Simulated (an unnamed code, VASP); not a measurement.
# Cross-check of GeS between VASP and the unnamed code

Aim: how closely do two programs agree when they are given the same cell, functional and k mesh? Of the first pair: The structure shown is the start of the unnamed-code relaxation below; VASP solves that cell, so the two are compared at the walk's first step.

Calculated with the unnamed code; plane waves, with VASP 6.6.1 beside it; PBE with D3(BJ).

**1. The structure**

Symmetry: Pnma, No. 62, orthorhombic system. Conventional cell: a = 10.977 Å, b = 3.792 Å, c = 4.237 Å, α = 90.00°, β = 90.00°, γ = 90.00°. S has 3 Ge at 2.48 to 2.50 Å nearest. Nearest to Ge lie 3 S at 2.48 to 2.50 Å. Farther neighbours and most contacts between anions are not listed.

**2. The unnamed code: relaxation, PBE with D3(BJ)**

The unnamed code runs on its PAW soft_1 files.

The two programs are compared at the cell with which this relaxation starts, whose forces are those of its first step.

File input.yaml:

```yaml
crystal:
  lattice:
    - [10.9768794676, 0.0, 0.0]
    - [0.0, 3.7920895479, 0.0]
    - [0.0, 0.0, 4.2373669168]
  atoms:
    - { symbol: S, position: [0.8482834071, 0.25, 0.4957573] }
    - { symbol: S, position: [0.6517165929, 0.75, -0.0042427] }
    - { symbol: S, position: [0.3482834071, 0.25, 1.0042427] }
    - { symbol: S, position: [0.1517165929, 0.75, 0.5042427] }
    - { symbol: Ge, position: [0.1273354537, 0.25, 0.1255179282] }
    - { symbol: Ge, position: [0.3726645463, 0.75, 0.6255179282] }
    - { symbol: Ge, position: [0.6273354537, 0.25, 0.3744820718] }
    - { symbol: Ge, position: [0.8726645463, 0.75, 0.8744820718] }
kpoints:
  mp_grid: { grid: [6, 12, 12] }
hamiltonian:
  xc: pbe
  dispersion: d3bj
  pseudopotentials: { kind: paw, paw: { folder: soft_1 } }
scf:
  occupations: { method: gaussian, width: 0.02 }
output:
  forces: true
  stress: true
  eigenvalues: true
relax:
  adjacent_minimum: "off"
  f_tol: 0.001
  max_steps: 60
  cell: { stress_tol: 0.01, fix: [a, b, gamma] }
```

Launch:

```sh
dft run input.yaml --threads 8 --pin off --max-ram 16384MiB --backend cpu --events-out ev --progress --plain --runs-dir out
```

Numbers of over 12 decimals in the logs are rounded to 6 here.

Log:

```text
Engine: dft, aarch64-unknown-linux-gnu
Pseudopotentials: kind: paw
Pseudopotential: S, paw, valence charge 6, recommended cutoff 420 eV (normal), soft_1/S.paw
Pseudopotential: Ge, paw, valence charge 14, recommended cutoff 420 eV (normal), soft_1/Ge.paw
Functional definition: PBE
  parameter kappa = 0.804
  parameter beta = 0.066725
  exchange = pbe_x(kappa = kappa, mu = beta*pi^2/3)
  correlation = pbe_c(beta = beta)
Crystal: 8 atoms, lattice volume = 176.382 Å³
Basis set: ecut = 420 eV, 3443 PW (Γ), exchange–correlation on 150×54×60 points (8 copies of the dense FFT grid, shifted against one another)
Bands: 48, of which v1, the nominal top of the filled ones, is band 40 counted from 1 (39 counted from 0)
Symmetry: 8 space group operations
Space group: Pnma (ITA 62), of the structure as read, at distance tolerance 5.6e-5 Å
k-points: 196 of 864
Non-local potential: S, projectors of the file, l = 0: 2, l = 1: 2, l = 2: 1
Non-local potential: Ge, projectors of the file, l = 0: 2, l = 1: 2, l = 2: 3, l = 3: 1
PAW form: soft (Blöchl's): semilocal exchange-correlation on the pseudo side does not see the compensation charge
PAW one-centre angular grid: S, 110 points (default); XC on 64 Gauss nodes
PAW one-centre angular grid: Ge, 590 points (default); XC on 64 Gauss nodes
Initial density: superposition of atomic densities (chi_scale 0.1, normalization cell, long waves kept (reshape's long-wave potential 0.02 eV rms))
Initial wavefunctions: pseudopotential atomic-orbital guess
Functional: x = pbe(κ = 0.804, μ = 0.219515), c = pbe(β = 0.066725)
SCF iter   1: F=—  HF=-20793.094438 eV  |F-HF|=—  |Δ(HF+E_count)|=         —  Δρ=2.78e-2  dr2=1.09e0  ethr=3.10e-3  ⟨swp⟩=6.8  Hψ=38360  notcnv=0  defer=1
preconditioner: auto → Resta (q_TF=auto, 2.391 Å⁻¹)  ε∞=2.9  [insulator: Δε(μ)=1.196 eV  Ē_g=18.335 eV  σ=0.020 eV  W_gap=1.00  n_scr=48 (ndim 8)  ℏωp=25.0 eV  f_vac=0.000  D(μ)=0.00/eV (n_scr^D=0)  ε∞_Penn≈2.9]
SCF iter   2: F=—  HF=-20792.905621 eV  |F-HF|=—  |Δ(HF+E_count)|=   1.89e-1  Δρ=1.45e-2  dr2=2.75e-1  ethr=1.36e-3  ⟨swp⟩=2.1  Hψ=12334  notcnv=0  defer=570
SCF iter   3: F=—  HF=-20792.888520 eV  |F-HF|=—  |Δ(HF+E_count)|=   1.71e-2  Δρ=2.61e-3  dr2=1.20e-2  ethr=3.43e-4  ⟨swp⟩=3.1  Hψ=17369  notcnv=0  defer=570
SCF iter   4: F=—  HF=-20792.887641 eV  |F-HF|=—  |Δ(HF+E_count)|=   8.79e-4  Δρ=9.18e-4  dr2=1.20e-3  ethr=1.50e-5  ⟨swp⟩=2.0  Hψ=17676  notcnv=0  defer=570
SCF iter   5: F=—  HF=-20792.888286 eV  |F-HF|=—  |Δ(HF+E_count)|=   6.45e-4  Δρ=2.82e-4  dr2=1.50e-4  ethr=1.50e-6  ⟨swp⟩=2.0  Hψ=16678  notcnv=0  defer=570
SCF iter   6: F=—  HF=-20792.888349 eV  |F-HF|=—  |Δ(HF+E_count)|=   6.35e-5  Δρ=1.24e-4  dr2=2.30e-5  ethr=1.87e-7  ⟨swp⟩=2.0  Hψ=16678  notcnv=0  defer=570
SCF iter   7: F=—  HF=-20792.888417 eV  |F-HF|=—  |Δ(HF+E_count)|=   6.82e-5  Δρ=3.07e-5  dr2=1.82e-6  ethr=2.88e-8  ⟨swp⟩=2.0  Hψ=13211  notcnv=0  defer=570
SCF iter   8: F=-20792.888420 eV  HF=-20792.888419 eV  |F-HF|=8.82e-8  |Δ(HF+E_count)|=   2.17e-6  Δρ=6.88e-6  dr2=6.97e-8  ethr=1.25e-10  ⟨swp⟩=10.1  Hψ=45013  notcnv=0
SCF 1 converged in 8 iterations: F = -20792.888420 eV  dr2 = 6.97e-8
  greatest PAW one-centre occupation: 0.998 electrons in one spin orbital (limit 2), on the Ge atom at site 7 (counted from 0), in its partial waves of l = 2
relax step   1: F+E_penalty+E_count = -20792.88841950 eV  Δ(F+E_penalty+E_count) = +0.000e0 eV  max|allowed force component| = 1.268e-1 eV/Å  Δτ_max = 0.0000 Å  P = -2.390 GPa  Ω = 176.382 Å³  fix = [a, b, gamma]  reactions: a -3.085, b -2.819 GPa  (8 SCF iters, dr2 threshold 1.00e-7 eV, accepted)
Crystal: 8 atoms, lattice volume = 172.317 Å³
Basis set: ecut = 420 eV, 3381 PW (Γ), exchange–correlation on 150×54×60 points (8 copies of the dense FFT grid, shifted against one another)
Initial density: handed on by an earlier stage of this run
Initial wavefunctions: those handed on with the density
iter 1 solved again at ethr=5.08e-6 eV; its pass at ethr=3.10e-3 eV (dr2=4.07e-3 eV) is discarded
SCF iter   1: F=—  HF=-20792.894726 eV  |F-HF|=—  |Δ(HF+E_count)|=         —  Δρ=2.01e-3  dr2=4.22e-3  ethr=5.08e-6  ⟨swp⟩=2.6  Hψ=50961  notcnv=0
preconditioner: auto → Resta (q_TF=auto, 2.401 Å⁻¹)  ε∞=2.9  [insulator: Δε(μ)=0.953 eV  Ē_g=18.122 eV  σ=0.020 eV  W_gap=1.00  n_scr=48 (ndim 8)  ℏωp=25.3 eV  f_vac=0.000  D(μ)=0.00/eV (n_scr^D=0)  ε∞_Penn≈2.9]
SCF iter   2: F=—  HF=-20792.894551 eV  |F-HF|=—  |Δ(HF+E_count)|=   1.76e-4  Δρ=1.12e-3  dr2=1.33e-3  ethr=5.08e-6  ⟨swp⟩=1.0  Hψ=9408  notcnv=0
SCF iter   3: F=—  HF=-20792.894698 eV  |F-HF|=—  |Δ(HF+E_count)|=   1.47e-4  Δρ=1.97e-4  dr2=7.35e-5  ethr=1.67e-6  ⟨swp⟩=2.5  Hψ=17122  notcnv=0
SCF iter   4: F=—  HF=-20792.894623 eV  |F-HF|=—  |Δ(HF+E_count)|=   7.42e-5  Δρ=7.64e-5  dr2=7.90e-6  ethr=9.19e-8  ⟨swp⟩=2.0  Hψ=17248  notcnv=0
[...]
Initial wavefunctions: pseudopotential atomic-orbital guess (no wavefunctions were taken with the density)
iter 1 solved again at ethr=5.08e-7 eV; its pass at ethr=3.10e-3 eV (dr2=4.06e-4 eV) is discarded
SCF iter   1: F=—  HF=-20792.901854 eV  |F-HF|=—  |Δ(HF+E_count)|=         —  Δρ=9.25e-6  dr2=3.49e-8  ethr=5.08e-7  ⟨swp⟩=3.3  Hψ=62895  notcnv=0
eigensolver tolerance schedule: the retry pair's looser diagonalisation over-reported the residual by 11648.02 of it (diagonalisation noise at an unbounded share of the residual, at the tolerance the schedule requests for it); recorded, not acted on — ethr = c·dr2/N_el stays at c = 1.0e-1
preconditioner: auto → Resta (q_TF=auto, 2.396 Å⁻¹)  ε∞=2.9  [insulator: Δε(μ)=1.057 eV  Ē_g=18.088 eV  σ=0.020 eV  W_gap=1.00  n_scr=48 (ndim 8)  ℏωp=25.2 eV  f_vac=0.000  D(μ)=0.00/eV (n_scr^D=0)  ε∞_Penn≈2.9]
SCF iter   2: F=—  HF=-20792.901893 eV  |F-HF|=—  |Δ(HF+E_count)|=   3.85e-5  Δρ=5.90e-6  dr2=1.96e-8  ethr=4.36e-11  ⟨swp⟩=4.0  Hψ=22758  notcnv=0
SCF iter   3: F=—  HF=-20792.901893 eV  |F-HF|=—  |Δ(HF+E_count)|=   2.45e-8  Δρ=2.20e-6  dr2=2.68e-9  ethr=2.45e-11  ⟨swp⟩=3.0  Hψ=18018  notcnv=0
SCF iter   4: F=—  HF=-20792.901893 eV  |F-HF|=—  |Δ(HF+E_count)|=   3.70e-9  Δρ=2.03e-7  dr2=8.22e-11  ethr=3.35e-12  ⟨swp⟩=2.0  Hψ=17248  notcnv=0
SCF iter   5: F=—  HF=-20792.901893 eV  |F-HF|=—  |Δ(HF+E_count)|=  5.09e-11  Δρ=9.33e-8  dr2=1.65e-11  ethr=1.00e-12  ⟨swp⟩=1.0  Hψ=9408  notcnv=0
SCF iter   6: F=-20792.901893 eV  HF=-20792.901893 eV  |F-HF|=1.09e-11  |Δ(HF+E_count)|=  1.09e-11  Δρ=3.07e-8  dr2=2.15e-12  ethr=1.00e-12  ⟨swp⟩=5.4  Hψ=42522  notcnv=0
WARN: dispersion: an atom stands within reach of a switch of its C6 between two reference coordination numbers of its element: through that C6 alone, e_disp changes by 0.025 eV or more while the distances to its neighbours run over a stretch of 0.05 Å that contains this geometry (sites counted from 0 in the run's list of atoms or, in a supercell that it derives, in that cell's: here a list of 8) — site 4 (Ge): coordination number 3.243 (about 3.04 to 3.44 with every neighbour 0.05 Å farther or nearer), switch near 3.408 between the references 2.919 (weight 0.78) and 3.897 (weight 0.22), e_disp changing by some 0.03 eV; [rest of the remark cut]
SCF 8 converged in 6 iterations: F = -20792.901893 eV  dr2 = 2.15e-12
relax step   8: F+E_penalty+E_count = -20792.90189290 eV  Δ(F+E_penalty+E_count) = +2.783e-4 eV  max|allowed force component| = 1.466e-4 eV/Å  Δτ_max = 0.0000 Å  P = -1.150 GPa  Ω = 174.233 Å³  fix = [a, b, gamma]  reactions: a -1.825, b -1.626 GPa  stress off target by 1.46e-3 GPa on what of the cell is left free  SCF on the basis re-selected at this cell (its energy is not comparable with the rows above)  (6 SCF iters)
basis re-selected at this cell: Δ(F+E_penalty+E_count) = +2.783e-4 eV, ΔP = -0.000 GPa vs the last step (what re-selecting the basis moved, of the pressure what is left beyond the Pulay correction that the steps carried, after the strain that the cell walked since its last selection, with what the two solves' SCF thresholds leave and, on support functions, any second-order correction that the steps lacked; it is no m [...]
SCF converged after 6 iterations
Free energy (F): -20792.901893 eV
Harris-Foulkes:  -20792.901893 eV  (|F-HF|=1.09e-11)
Internal energy: -20792.901893 eV  (E = F + TS)
E sigma→0 (E₀):  -20792.901893 eV
Fermi energy:    7.232536 eV
--- Per-component energies (eV) ---
  E_band       = -654.532583
  E_kinetic    = 782.214572
  E_local      = -9623.510223  (includes V_loc(G=0)·N_el)
  E_nonlocal   = 988.132501
  E_hartree    = 4472.540548
  E_xc         = -641.589671
  E_vxc        = -588.789484  (∫ρ·V_xc dr)
  E_paw        = -10461.132420  (= ΣΔE_a)
  E_vpaw       = -1157.661112  (= ΣTr[D̂ρ^β])
  E_aug_tail   = 0.000057  (compensation charges beyond the density's cutoff)
  E_ewald      = -6306.961273
  E_disp       = -2.595985  (pairwise vdW)
  E_smearing   = -0.000000  (= −TS)
  E_closure    = 0.000000  (closes the sum)
  Σ components = -20792.901893   (vs F -20792.901893, Δ=0.00e0)
--- Forces (eV/Å), atoms counted from 1 ---
  atom   1  S      0.00014659     0.00000000     0.00001360
  atom   2  S     -0.00014659     0.00000000     0.00001360
  atom   3  S      0.00014659     0.00000000    -0.00001360
  atom   4  S     -0.00014659     0.00000000    -0.00001360
  atom   5  Ge     0.00009687     0.00000000    -0.00008251
  atom   6  Ge    -0.00009687     0.00000000    -0.00008251
  atom   7  Ge     0.00009687     0.00000000     0.00008251
  atom   8  Ge    -0.00009687     0.00000000     0.00008251
  max |Σ_I F_I| component: 0.00e0 eV/Å
--- Stress (GPa, compression-positive) ---
       -1.825363       0.000000       0.000000
        0.000000      -1.626326       0.000000
        0.000000       0.000000       0.001462
  P = ⅓ Tr σ = -1.1501 GPa (-11.501 kbar)
--- Band table (eV; the first three rows and the last of 196) ---
  k-point 0: bands = [... 36 lower, 5.0013, 5.6278, 6.3056, 6.6092, 7.7608, 9.5034, 9.5242, 9.8613, ... 4 higher]
  k-point 1: bands = [... 36 lower, 5.0834, 5.7760, 6.1798, 6.5892, 7.7893, 9.5415, 9.6258, 9.6522, ... 4 higher]
  k-point 2: bands = [... 36 lower, 5.4188, 5.8727, 6.1308, 6.4903, 7.9195, 9.1677, 9.6215, 9.6574, ... 4 higher]
  k-point 195: bands = [... 36 lower, 5.2746, 5.2746, 5.2746, 5.2746, 9.7766, 9.7766, 9.7766, 9.7766, ... 4 higher]
--- Relaxed structure (7 steps of the walk, 7 accepted, 1 SCFs on fresh bases) ---
  F+E_penalty+E_count = -20792.90189290 eV   max|allowed force component| = 1.466e-4 eV/Å   (the final SCF, on the basis selected at the relaxed cell)
  cell:  # Å, volume = 174.2335 Å³
    - [10.9768794676, 0.0, 0.0]
    - [0.0, 3.7920895479, 0.0]
    - [0.0, 0.0, 4.185758]
  atoms:
    - { symbol: S, position: [0.847722, 0.250000, 0.496021] }
    - { symbol: S, position: [0.652278, 0.750000, -0.00397934] }
    - { symbol: S, position: [0.347722, 0.250000, 1.003979] }
    - { symbol: S, position: [0.152278, 0.750000, 0.503979] }
    - { symbol: Ge, position: [0.128943, 0.250000, 0.121126] }
    - { symbol: Ge, position: [0.371057, 0.750000, 0.621126] }
    - { symbol: Ge, position: [0.628943, 0.250000, 0.378874] }
    - { symbol: Ge, position: [0.871057, 0.750000, 0.878874] }
```

It took 95 s on 8 threads of Arm Neoverse V2, shared host; peak memory 1.5 GiB.

**3. VASP: single point, PBE with D3(BJ), start cell, pair 1**

The same cell, functional, mesh and smearing now go to VASP, with its own data sets.

Lines of VASP's logs that name or quote its potential files are left out.

File INCAR:

```
SYSTEM = GeS
PREC = Accurate
ENCUT = 410
EDIFF = 1E-06
NELM = 120
ISMEAR = 0
SIGMA = 0.02
LREAL = .FALSE.
ALGO = Normal
GGA = PE
IVDW = 12
NBANDS = 49
LORBIT = 11
LWAVE = .FALSE.
LCHARG = .FALSE.
ISIF = 2
LASPH = .TRUE.
GGA_COMPAT = .FALSE.
EFERMI = MIDGAP
KPAR = 2
```

File POSCAR:

```
GeS
1.0
   10.9768790000      0.0000000000      0.0000000000
    0.0000000000      3.7920900000      0.0000000000
    0.0000000000      0.0000000000      4.2373670000
S Ge
4 4
Direct
    0.8482834465      0.2499998681      0.4957573890
    0.6517165991      0.7499998681      0.9957573890
    0.3482834465      0.2499998681      0.0042427290
    0.1517165991      0.7499998681      0.5042427290
    0.1273354658      0.2499998681      0.1255180399
    0.3726645798      0.7499998681      0.6255180399
    0.6273354658      0.2499998681      0.3744820781
    0.8726645798      0.7499998681      0.8744820781
```

File KPOINTS:

```
Automatic mesh
0
Gamma
6 12 12
0 0 0
```

PAW data sets: S and Ge_d (PBE family, release 64).

Launch:

```sh
mpirun -np 2 vasp_std
```

Log:

```text
[banner, memory and clock lines left out]
running    2 mpi-ranks, on    1 nodes
 distrk:  each k-point on    1 cores,    2 groups
 distr:  one band on    1 cores,    1 groups

 POSCAR found type information on POSCAR S Ge
 POSCAR found :  2 types and       8 ions
 LDA part: xc-table for (Slater+PW92), standard interpolation
 POSCAR, INCAR and KPOINTS ok, starting setup
 FFT: planning ... GRIDC
 FFT: planning ... GRID_SOFT
 FFT: planning ... GRID
 WAVECAR not read
 entering main loop
       N       E                     dE             d eps       ncg     rms          rms(c)
DAV:   1     0.851908581203E+03    0.85191E+03   -0.32213E+04 24071   0.315E+03
DAV:   2     0.131319055972E+03   -0.72059E+03   -0.69099E+03 19216   0.870E+02
DAV:   3    -0.247066425908E+02   -0.15603E+03   -0.14933E+03 22642   0.213E+02
DAV:   4    -0.370354577598E+02   -0.12329E+02   -0.12153E+02 23055   0.674E+01
DAV:   5    -0.374684114540E+02   -0.43295E+00   -0.43174E+00 23210   0.127E+01    0.120E+01
DAV:   6    -0.365898556873E+02    0.87856E+00   -0.19650E+00 27048   0.699E+00    0.794E+00
DAV:   7    -0.366010092057E+02   -0.11154E-01   -0.64224E-01 25007   0.276E+00    0.226E+00
DAV:   8    -0.365950810330E+02    0.59282E-02   -0.67536E-02 26503   0.187E+00    0.358E-01
DAV:   9    -0.365953666084E+02   -0.28558E-03   -0.94828E-03 24255   0.680E-01    0.138E-01
DAV:  10    -0.365954780301E+02   -0.11142E-03   -0.79141E-04 22464   0.139E-01    0.687E-02
DAV:  11    -0.365955605481E+02   -0.82518E-04   -0.15524E-04 25757   0.646E-02    0.272E-02
DAV:  12    -0.365955513511E+02    0.91970E-05   -0.53358E-05 22619   0.315E-02    0.120E-02
DAV:  13    -0.365955530197E+02   -0.16687E-05   -0.11820E-05 20594   0.219E-02    0.533E-03
DAV:  14    -0.365955529488E+02    0.70957E-07   -0.11707E-06 14305   0.775E-03
   1 F= -.39180801E+02 E0= -.39180801E+02  d E =0.000000E+00
```

(Continued in part 2 of 2.)

[Lines on the potential files, build, host, timing and source positions are cut from VASP's logs without a mark.]

[Logs are printed without paths, hosts, clocks, repeated set-up lines and the standing remarks that a program may print on its own settings, such as how far it seeks lower states.]

[Hosts, paths, dates, database ids (printed as entryN), source tags and the programs' standing remarks are cut or masked in the printed files.]

[VASP runs that did not converge can be left out without a line of their own.]
